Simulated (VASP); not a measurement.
**Shielding tensors and field gradients of CaCl2**

What are the shielding tensors of CaCl2? The cell is of the rutile type, one of the forms listed for this formula. The start is a computed cell from the Materials Project.

Method: LDA; plane waves and PAW (Ca_sv, Cl), in the first sound run; inputs show where later runs differ, in VASP 6.6.1.

### 1. The structure

The structure is tetragonal, space group P4_2/mnm (No. 136). The conventional cell has a = 6.405 Å, b = 6.405 Å, c = 4.184 Å, α = 90.00°, β = 90.00°, γ = 90.00°. Nearest to Ca lie 6 Cl at 2.75 Å. Nearest to Cl lie 3 Ca at 2.75 Å. Farther neighbours and most contacts between anions are not listed.

### 2. Ground state

A ground-state run shows first whether the cell has a gap, which the response steps need; its size sets how fine their mesh has to be.

Contents of INCAR:

```
SYSTEM = CaCl2
PREC = Accurate
ENCUT = 400
EDIFF = 1E-07
NELM = 100
ISMEAR = 0
SIGMA = 0.01
LREAL = .FALSE.
ALGO = Normal
GGA = CA
NBANDS = 30
LORBIT = 11
LWAVE = .FALSE.
LCHARG = .FALSE.
KPAR = 2
```

Contents of POSCAR:

```
CaCl2
1.0
    6.4052384500      0.0000000000      0.0000000000
    0.0000000000      6.4052384500      0.0000000000
    0.0000000000      0.0000000000      4.1843254500
Ca Cl
2 4
Direct
    0.0000000000      0.0000000000      0.0000000000
    0.5000000000      0.5000000000      0.5000000000
    0.1967961300      0.8032038700      0.5000000000
    0.3032038700      0.3032038700      0.0000000000
    0.8032038700      0.1967961300      0.5000000000
    0.6967961300      0.6967961300      0.0000000000
```

Contents of KPOINTS:

```
Automatic mesh
0
Gamma
3 3 5
0 0 0
```

The projector-augmented-wave data sets are Ca_sv and Cl (PBE family, release 64).

Launch:

```console
mpirun -np 2 vasp_std
```

Log:

```text
[banner, memory and clock lines left out]
running    2 mpi-ranks, on    1 nodes
 distrk:  each k-point on    1 cores,    2 groups
 distr:  one band on    1 cores,    1 groups

 POSCAR found type information on POSCAR CaCl
 POSCAR found :  2 types and       6 ions
|                                                                             |
|               ----> ADVICE to this user running VASP <----                  |
|                                                                             |
|     You enforced a specific xc type in the INCAR file but a different       |
|     [... a line on the potential file left out ...]
|     I HOPE YOU KNOW WHAT YOU ARE DOING!                                     |
|                                                                             |

 LDA part: xc-table for (Slater(with rela. corr.)+CA(PZ))
 , standard interpolation
 POSCAR, INCAR and KPOINTS ok, starting setup
 FFT: planning ... GRIDC
 FFT: planning ... GRID_SOFT
 FFT: planning ... GRID
 WAVECAR not read
 entering main loop
       N       E                     dE             d eps       ncg     rms          rms(c)
DAV:   1     0.393974288555E+03    0.39397E+03   -0.19274E+04   540   0.118E+03
DAV:   2     0.449814508811E+01   -0.38948E+03   -0.37667E+03   726   0.325E+02
DAV:   3    -0.273113222229E+02   -0.31809E+02   -0.31693E+02   794   0.894E+01
DAV:   4    -0.285220264021E+02   -0.12107E+01   -0.12092E+01   864   0.168E+01
DAV:   5    -0.285701988382E+02   -0.48172E-01   -0.48162E-01   770   0.240E+00    0.627E+00
DAV:   6    -0.281781883183E+02    0.39201E+00   -0.10609E+00   688   0.408E+00    0.379E+00
DAV:   7    -0.281401164335E+02    0.38072E-01   -0.29553E-01   766   0.242E+00    0.138E+00
DAV:   8    -0.281401947814E+02   -0.78348E-04   -0.36412E-02   744   0.106E+00    0.191E-01
DAV:   9    -0.281406317736E+02   -0.43699E-03   -0.32613E-03   818   0.285E-01    0.954E-02
DAV:  10    -0.281408197392E+02   -0.18797E-03   -0.36166E-04   840   0.828E-02    0.157E-02
DAV:  11    -0.281408251324E+02   -0.53932E-05   -0.27844E-05   708   0.326E-02    0.799E-03
DAV:  12    -0.281408257423E+02   -0.60991E-06   -0.43689E-06   952   0.101E-02    0.333E-03
DAV:  13    -0.281408258717E+02   -0.12941E-06   -0.56443E-07   664   0.462E-03    0.998E-04
DAV:  14    -0.281408259056E+02   -0.33958E-07   -0.51780E-08   432   0.137E-03
   1 F= -.28140826E+02 E0= -.28140826E+02  d E =-.217795E-33
```

Wall time 25 s (2 MPI ranks of AMD EPYC 7R43, shared host); peak memory 0.3 GiB.

Lines that name or quote the potential files are left out of all logs, and their timing lines are given in words.

From OUTCAR (step 2):

```text
ion  position               nearest neighbor table
   1  0.000  0.000  0.000-   4 2.75   6 2.75   5 2.75   3 2.75   3 2.75   5 2.75
   2  0.500  0.500  0.500-   3 2.75   5 2.75   4 2.75   6 2.75   4 2.75   6 2.75
   3  0.197  0.803  0.500-   2 2.75   1 2.75   1 2.75
   4  0.303  0.303  0.000-   1 2.75   2 2.75   2 2.75
   5  0.803  0.197  0.500-   2 2.75   1 2.75   1 2.75
   6  0.697  0.697  0.000-   1 2.75   2 2.75   2 2.75

  LATTYP: Found a simple tetragonal cell.
 ALAT       =     6.4052384500
 C/A-ratio  =     0.6532661481

 Subroutine GETGRP returns: Found 16 space group operations
 (whereof  8 operations were pure point group operations)

The static configuration has the point symmetry D_2h.
 The point group associated with its full space group is D_4h.

 Found      9 irreducible k-points:

   k-points           NKPTS =      9   k-points in BZ     NKDIM =      9   number of bands    NBANDS=     30

   dimension x,y,z NGX =    42 NGY =   42 NGZ =   28
   dimension x,y,z NGXF=    84 NGYF=   84 NGZF=   56

   ENCUT  =  400.0 eV  29.40 Ry    5.42 a.u.  10.45 10.45  6.82*2*pi/ulx,y,z

   NELECT =      48.0000    total number of electrons

 k-points in reciprocal lattice and weights: Automatic mesh
   0.00000000  0.00000000  0.00000000       0.022
   0.33333333  0.00000000  0.00000000       0.089
   0.33333333  0.33333333  0.00000000       0.089
   0.00000000  0.00000000  0.20000000       0.044
   0.33333333  0.00000000  0.20000000       0.178
   0.33333333  0.33333333  0.20000000       0.178
   0.00000000  0.00000000  0.40000000       0.044
   0.33333333  0.00000000  0.40000000       0.178
   0.33333333  0.33333333  0.40000000       0.178

 average (electrostatic) potential at core
       1 -47.6142       2 -47.6142       3 -94.0085       4 -94.0085       5 -94.0085
       6 -94.0085

 E-fermi :  -0.6806

 k-point     1 :       0.0000    0.0000    0.0000
  band No.  band energies     occupation
    ...
     20      -1.9967      2.00000
     21      -1.2615      2.00000
     22      -1.0178      2.00000
     23      -1.0178      2.00000
     24      -0.7634      2.00000
     25       4.2959      0.00000
     26       4.3329      0.00000
     27       4.8674      0.00000
     28       5.2855      0.00000
     29       5.2978      0.00000
    ...

 k-point     2 :       0.3333    0.0000    0.0000
  band No.  band energies     occupation
    ...
     20      -1.7702      2.00000
     21      -1.6020      2.00000
     22      -1.4340      2.00000
     23      -1.1205      2.00000
     24      -0.9528      2.00000
     25       4.5703      0.00000
     26       4.7018      0.00000
     27       5.3303      0.00000
     28       5.4662      0.00000
     29       5.5135      0.00000
    ...

 k-point     3 :       0.3333    0.3333    0.0000
  band No.  band energies     occupation
    ...
     20      -1.7017      2.00000
     21      -1.5771      2.00000
     22      -1.5290      2.00000
     23      -1.2936      2.00000
     24      -1.1098      2.00000
     25       4.5739      0.00000
     26       4.7395      0.00000
     27       5.3300      0.00000
     28       5.4662      0.00000
     29       5.5105      0.00000
    ...

  Total       -2.7512929     -2.7512929     -3.2607007      0.0000000      0.0000000      0.0000000
  in kB      -25.6774180    -25.6774180    -30.4316474      0.0000000      0.0000000      0.0000000
  external PRESSURE =     -27.2621612 kB  Pullay stress =       0.0000000 kB

  energy-cutoff  :      400.00
  volume of cell :      171.67
      direct lattice vectors                 reciprocal lattice vectors
     6.405238450  0.000000000  0.000000000     0.156122213  0.000000000  0.000000000
     0.000000000  6.405238450  0.000000000     0.000000000  0.156122213  0.000000000
     0.000000000  0.000000000  4.184325450     0.000000000  0.000000000  0.238987147

 POSITION                                       TOTAL-FORCE (eV/Angst)
 -----------------------------------------------------------------------------------
      0.00000      0.00000      0.00000         0.000000      0.000000      0.000000
      3.20262      3.20262      2.09216         0.000000      0.000000      0.000000
      1.26053      5.14471      2.09216        -0.052631      0.052631      0.000000
      1.94209      1.94209      0.00000         0.052631      0.052631      0.000000
      5.14471      1.26053      2.09216         0.052631     -0.052631     -0.000000
      4.46315      4.46315      0.00000        -0.052631     -0.052631     -0.000000
 -----------------------------------------------------------------------------------
    total drift:                               -0.000000      0.000000     -0.000000

  FREE ENERGIE OF THE ION-ELECTRON SYSTEM (eV)
  ---------------------------------------------------
  free  energy   TOTEN  =       -28.1408259056 eV

  energy  without entropy=      -28.1408259056  energy(sigma->0) =      -28.14082591

 total charge
# of ion       s       p       d       tot
------------------------------------------
    1        2.026   5.846   0.216   8.088
    2        2.026   5.846   0.216   8.088
    3        1.574   3.520   0.000   5.094
    4        1.574   3.520   0.000   5.094
    5        1.574   3.520   0.000   5.094
    6        1.574   3.520   0.000   5.094
--------------------------------------------------
tot         10.346  25.773   0.433  36.551

[... 3 further parts left out ...]
```

The gap is read on the k-mesh alone, so it is an upper bound where the band edges lie off the mesh. The PAW data sets were made with PBE, though LDA sets exist; this is a small mismatch.

A gap read on the k-mesh alone can miss the band edges.

Numbers from this step:

```
free energy (TOTEN)            : -28.14 eV
Fermi energy                   : -0.6806 eV
pressure                       : -2.726 GPa
gap on the k-mesh              : 5.059 eV
least direct gap on the k-mesh : 5.059 eV
```

The cell has a gap of 5.06 eV on this mesh and a pressure of -2.7 GPa, which holds the misfit of the given cell and coordinates with this functional, and any error of cutoff, mesh and data sets. Forces of up to 0.074 eV/Å remain in these settings, with PBE data sets under LDA.

(Continued in part 2 of 3.)

[Lines on the potential files, build, host, timing and source positions are cut from VASP's logs without a mark.]

[Logs are printed without paths, hosts, clocks, repeated set-up lines and the standing remarks that a program may print on its own settings, such as how far it seeks lower states.]

[Hosts, paths, dates, database ids (printed as entryN), source tags and the programs' standing remarks are cut or masked in the printed files.]
